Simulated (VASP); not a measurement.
# IrRu (P-6m2) in VASP: relaxation of cell and atoms with r2SCAN

Aim: the relaxation of cell and atoms of IrRu with r2SCAN.

Everything below comes from runs of VASP 6.6.1. Logs are shortened: lines on timing, memory, paths and dates and some standing lists are left out, and cuts for length are marked.

## Step 1: The cell of the first run

Symmetry: P-6m2, No. 187, hexagonal system. Conventional cell: a = 2.725 Å, b = 2.725 Å, c = 4.331 Å, α = 90.00°, β = 90.00°, γ = 120.00°. Ru (site symmetry -6m2) has 6 Ir at 2.68 Å and 6 Ru at 2.72 Å within 3.5 Å. Ir (site symmetry -6m2) has 6 Ru at 2.68 Å and 6 Ir at 2.72 Å within 3.5 Å.

## Step 2: Relaxation of cell and atoms, r2SCAN

Contents of POSCAR:

```
IrRu
1.0
    2.7249100000      0.0000000000      0.0000000000
   -1.3624600000      2.3598400000      0.0000000000
    0.0000000000      0.0000000000      4.3307000000
Ru Ir
1 1
Direct
    0.6666666667      0.3333333333      0.0000000000
    0.0000000000      0.0000000000      0.5000000000
```

Contents of INCAR.step1:

```
PREC = Accurate
ENCUT = 600
ISMEAR = -1
SIGMA = 0.05
LREAL = False
LASPH = True
NELM = 60
GGA = PE
ALGO = Normal
EDIFF = 1E-4
LWAVE = True
LCHARG = False
```

Contents of INCAR.step2:

```
PREC = Accurate
ENCUT = 600
EDIFF = 1E-7
ISMEAR = -1
SIGMA = 0.05
LREAL = False
LASPH = True
NELM = 60
ALGO = Normal
ISIF = 3
LWAVE = False
LCHARG = False
METAGGA = R2SCAN
LMIXTAU = True
IBRION = 2
NSW = 60
EDIFFG = -0.03
ISTART = 1
```

Contents of KPOINTS:

```
Automatic mesh
0
Gamma
  18 18 10
```

Potentials or basis: VASP PAW PBE potentials, release 64 (Ru_pv, Ir).

Launch:

```sh
cat potpaw_PBE.64/Ru_pv/POTCAR potpaw_PBE.64/Ir/POTCAR > POTCAR
cp INCAR.step1 INCAR
mpirun -np 1 vasp_std > vasp.out
cp INCAR.step2 INCAR
mpirun -np 1 vasp_std > vasp.out
```

OUTCAR:

```text
PREC = Accurate
   ENCUT = 600
   EDIFF = 1E-7
   ISMEAR = -1
   LREAL = False
   LASPH = True
   NELM = 60
   ISIF = 3
   METAGGA = R2SCAN
   IBRION = 2
   NSW = 60
   EDIFFG = -0.03
   ISTART = 1

 ion  position               nearest neighbor table
   1  0.667  0.333  0.000-   2 2.68   2 2.68   2 2.68   2 2.68   2 2.68   2 2.68
   2  0.000  0.000  0.500-   1 2.68   1 2.68   1 2.68   1 2.68   1 2.68   1 2.68

  LATTYP: Found a hexagonal cell.
 ALAT       =     2.7249100000
 C/A-ratio  =     1.5893001971

  Lattice vectors:

 A1 = (   2.7249100000,   0.0000000000,   0.0000000000)
 A2 = (  -1.3624600000,   2.3598400000,   0.0000000000)
 A3 = (   0.0000000000,   0.0000000000,   4.3307000000)

Analysis of symmetry for initial positions (statically):
=====================================================================
 Subroutine PRICEL returns:
 Original cell was already a primitive cell.

 Routine SETGRP: Setting up the symmetry group for a
 hexagonal supercell.

 Subroutine GETGRP returns: Found 12 space group operations
 (whereof 12 operations were pure point group operations)
 out of a pool of 24 trial point group operations.

The static configuration has the point symmetry D_3h.

Analysis of symmetry for dynamics (positions and initial velocities):
=====================================================================
 Subroutine PRICEL returns:
 Original cell was already a primitive cell.

 Routine SETGRP: Setting up the symmetry group for a
 hexagonal supercell.

 Subroutine GETGRP returns: Found 12 space group operations
 (whereof 12 operations were pure point group operations)
 out of a pool of 24 trial point group operations.

The dynamic configuration has the point symmetry D_3h.

 Subroutine INISYM returns: Found 12 space group operations
 (whereof 12 operations are pure point group operations),
 and found     1 'primitive' translations

----------------------------------------------------------------------------------------

                                     Primitive cell

  volume of cell :      27.8479

  direct lattice vectors                    reciprocal lattice vectors
     2.724910000  0.000000000  0.000000000     0.366984598  0.211879549  0.000000000
    -1.362460000  2.359840000  0.000000000     0.000000000  0.423757543  0.000000000
     0.000000000  0.000000000  4.330700000     0.000000000  0.000000000  0.230909553

  length of vectors
     2.724910000  2.724911389  4.330700000     0.423757759  0.423757543  0.230909553

  position of ions in fractional coordinates (direct lattice)
     0.666666667  0.333333333  0.000000000
     0.000000000  0.000000000  0.500000000

  ion indices of the primitive-cell ions
   primitive index   ion index
                 1           1
                 2           2

----------------------------------------------------------------------------------------

 KPOINTS: Automatic mesh

Automatic generation of k-mesh.
 Grid dimensions read from file:
 generate k-points for:   18   18   10

 Generating k-lattice:

  Cartesian coordinates                     Fractional coordinates (reciprocal lattice)
     0.020388033  0.011771086  0.000000000     0.055555556  0.000000000  0.000000000
     0.000000000  0.023542086  0.000000000     0.000000000  0.055555556  0.000000000
     0.000000000  0.000000000  0.023090955     0.000000000  0.000000000  0.100000000

  Length of vectors
     0.023542098  0.023542086  0.023090955

  Shift w.r.t. Gamma in fractional coordinates (k-lattice)
     0.000000000  0.000000000  0.000000000

 Subroutine IBZKPT returns following result:
 ===========================================

 Found    222 irreducible k-points:

 Following reciprocal coordinates:
            Coordinates               Weight
  0.000000  0.000000  0.000000      1.000000
  0.055556 -0.000000  0.000000      6.000000
  0.111111 -0.000000  0.000000      6.000000
  0.166667 -0.000000  0.000000      6.000000
  0.222222 -0.000000  0.000000      6.000000
  0.277778 -0.000000  0.000000      6.000000
[... 16 lines left out ...]
  0.333333  0.111111  0.000000     12.000000
  0.388889  0.111111  0.000000     12.000000
 [... further k-points ...]
   k-points           NKPTS =    222   k-points in BZ     NKDIM =    222   number of bands    NBANDS=     15
   number of dos      NEDOS =    301   number of ions     NIONS =      2
   total plane-waves  NPLWV =  20736
   dimension x,y,z NGX =    24 NGY =   24 NGZ =   36
   dimension x,y,z NGXF=    48 NGYF=   48 NGZF=   72
   ions per type =               1   1
   NGX,Y,Z   is equivalent  to a cutoff of  14.64, 14.64, 13.82 a.u.
   NGXF,Y,Z  is equivalent  to a cutoff of  29.28, 29.28, 27.64 a.u.
 SYSTEM =  unknown system
   PREC   = accura    normal or accurate (medium, high low for compatibility)
   ISTART =      1    job   : 0-new  1-cont  2-samecut
   ICHARG =      0    charge: 1-file 2-atom 10-const
   ISPIN  =      1    spin polarized calculation?
   LNONCOLLINEAR =      F non collinear calculations
   LSORBIT =      F    spin-orbit coupling
   LASPH  =      T    aspherical Exc in radial PAW
   ENCUT  =  600.0 eV  44.10 Ry    6.64 a.u.   5.44  5.44  8.65*2*pi/ulx,y,z
   NELM   =     60;   NELMIN=  2; NELMDL=  0     # of ELM steps
   EDIFF  = 0.1E-06   stopping-criterion for ELM
   LREAL  =      F    real-space projection
   EDIFFG = -.3E-01   stopping-criterion for IOM
   NSW    =     60    number of steps for IOM
   IBRION =      2    ionic relax: 0-MD 1-quasi-New 2-CG
   NFREE  =      1    steps in history (QN), initial steepest desc. (CG)
   ISIF   =      3    stress and relaxation
   ISYM   =      2    0-nonsym 1-usesym 2-fastsym
   POTIM  = 0.5000    time-step for ionic-motion
   TEBEG  =    0.0;   TEEND  =   0.0 temperature during run
   PSTRESS=    0.0 pullay stress
   NELECT =      23.0000    total number of electrons
   NUPDOWN=      -1.0000    fix difference up-down
   EMIN   =  10.00;   EMAX   =-10.00  energy-range for DOS
   EFERMI =   0.00;   METHOD = LEGACY
   ISMEAR =    -1;   SIGMA  =   0.05  broadening in eV -4-tet -1-fermi 0-gaus
   EFERMI_NEDOS =   21; number of points for ismear=-14 and -15
   IALGO  =     38    algorithm
   IMIX   =      4    mixing-type and parameters
     AMIX     =   0.40;   BMIX     =  1.00
     AMIX_MAG =   1.60;   BMIX_MAG =  1.00
  volume/ion in A,a.u.               =      13.92        93.96
  Fermi-wavevector in a.u.,A,eV,Ry     =   1.535983  2.902588 32.099474  2.359245
  Thomas-Fermi vector in A             =   2.642696
   LORBIT       =      0    0 simple, 1 ext, 2 COOP (PROOUT), +10 PAW based schemes
   METAGGA = R2SCAN    functional components
   LHFCALC =     F    Hartree Fock is set to
   AEXX    =    0.0000 exact exchange contribution
   IVDW    =     0    specifies the selected vdW correction
   LEPSILON=     F    determine dielectric tensor
   LRPA    =     F    only Hartree local field effects (RPA)
 conjugate gradient relaxation of ions
 non-spin polarized calculation
  energy-cutoff  :      600.00
  volume of cell :       27.85
 maximum number of plane-waves:       965
 NGX is ok and might be reduce to    24
   NGX = 11   NGY = 11   NGZ = 17

--------------------------------------- Ionic step        1  -------------------------------------------

 number of electron      22.9999990 magnetization

 Free energy of the ion-electron system (eV)
  ---------------------------------------------------
  ext. energy  EPLUGINS =         0.00000000
  ---------------------------------------------------
  free energy    TOTEN  =       -77.85738693 eV

  energy without entropy =      -77.83925122  energy(sigma->0) =      -77.84831908

------------------------ aborting loop because EDIFF is reached ----------------------------------------

  FORCE on cell =-STRESS in cart. coord.  units (eV):
  Direction    XX          YY          ZZ          XY          YZ          ZX
  --------------------------------------------------------------------------------------
  -------------------------------------------------------------------------------------
  Total       -0.0115030     -0.0115029      0.1387373      0.0000000     -0.0000000      0.0000000
  in kB       -0.6618009     -0.6618001      7.9819865      0.0000014     -0.0000000      0.0000000
  external PRESSURE =       2.2194618 kB  Pullay stress =       0.0000000 kB
[... 57 lines left out ...]
  energy  without entropy=      -77.8393175305  energy(sigma->0) =      -77.84829635

--------------------------------------- Ionic step        3  -------------------------------------------

 number of electron      22.9999990 magnetization

 Free energy of the ion-electron system (eV)
  ---------------------------------------------------
  ext. energy  EPLUGINS =         0.00000000
  ---------------------------------------------------
  free energy    TOTEN  =       -77.85747903 eV

  energy without entropy =      -77.83940849  energy(sigma->0) =      -77.84844376

 E-fermi :  11.5022     XC(G=0): -15.3305

 val. band max:       11.4977993451   @ k =   0.2778   0.1111   0.3000
 cond. band min:      11.5042480038   @ k =   0.3889  -0.0000   0.2000
 fundamental gap:      0.0064486587
 Fermi energy:        11.5021889840

 k-point     1 :       0.0000    0.0000    0.0000
  band No.  band energies     occupation
      1     -33.2349      2.00000
      2     -32.7185      2.00000
      3     -32.7185      2.00000
      4       1.0461      2.00000
      5       4.1343      2.00000
      6       7.7578      2.00000
      7       7.7578      2.00000
      8       8.2285      2.00000
      9       9.0513      2.00000
     10       9.0514      2.00000
     11       9.3240      2.00000
     12       9.3240      2.00000
     13      11.7157      0.02755
     14      12.1708      0.00000
     15      12.1708      0.00000
[... 397 lines left out ...]
 k-point    24 :       0.3889    0.1111    0.0000
  band No.  band energies     occupation
      1     -33.4164      2.00000
      2     -33.1401      2.00000
      3     -32.9446      2.00000
      4       4.2862      2.00000
      5       5.0034      2.00000
      6       5.3114      2.00000
      7       7.5036      2.00000
      8       7.9742      2.00000
      9       8.5275      2.00000
     10       9.1087      2.00000
     11      12.0440      0.00004
     12      12.5254      0.00000
     13      12.7436      0.00000
     14      14.5563      0.00000
     15      18.0602      0.00000

 [... further k-points ...]

------------------------ aborting loop because EDIFF is reached ----------------------------------------

  FORCE on cell =-STRESS in cart. coord.  units (eV):
  Direction    XX          YY          ZZ          XY          YZ          ZX
  --------------------------------------------------------------------------------------
  -------------------------------------------------------------------------------------
  Total       -0.0488901     -0.0488901     -0.0039721      0.0000001      0.0000000      0.0000000
  in kB       -2.8096802     -2.8096771     -0.2282714      0.0000060      0.0000000      0.0000000
  external PRESSURE =      -1.9492096 kB  Pullay stress =       0.0000000 kB
[... 17 lines left out ...]
  FREE ENERGIE OF THE ION-ELECTRON SYSTEM (eV)
  ---------------------------------------------------
  free  energy   TOTEN  =       -77.8574790267 eV

  energy  without entropy=      -77.8394084880  energy(sigma->0) =      -77.84844376

 reached required accuracy - stopping structural energy minimisation
```

Wall time 20 min (1 thread of Intel Xeon 8259CL, shared host); peak memory 0.28 GiB.

What came out:

```yaml
Free_energy: -77.8575 eV
Relaxed_volume: 13.94 Å³/atom
Relaxed_cell: a = 2.725 Å, b = 2.725 Å, c = 4.336 Å, α = 90.00°, β = 90.00°, γ = 120.00°
Space_group_after_relaxing_to_0.1_Å: P-6m2 (No. 187)
Energy_gained_by_relaxing: 0.0 meV/atom
Ionic_steps: 3
Pressure_after_relaxing: -0.2 GPa
Band_gap_on_the_k_mesh: zero (an odd number of electrons rules out a gap without spin polarisation)
```

Final structure:
```
CELL_PARAMETERS angstrom
2.72461 0.00000 0.00000
-1.36231 2.35958 0.00000
0.00000 0.00000 4.33647
ATOMIC_POSITIONS crystal
Ru 0.66667 0.33333 0.00000
Ir 0.00000 0.00000 0.50000
```

Caveat: the PAW data sets were made with another functional, which shifts forces and pressure a little; spin-orbit coupling is left out, which moves the levels of the heavy elements.
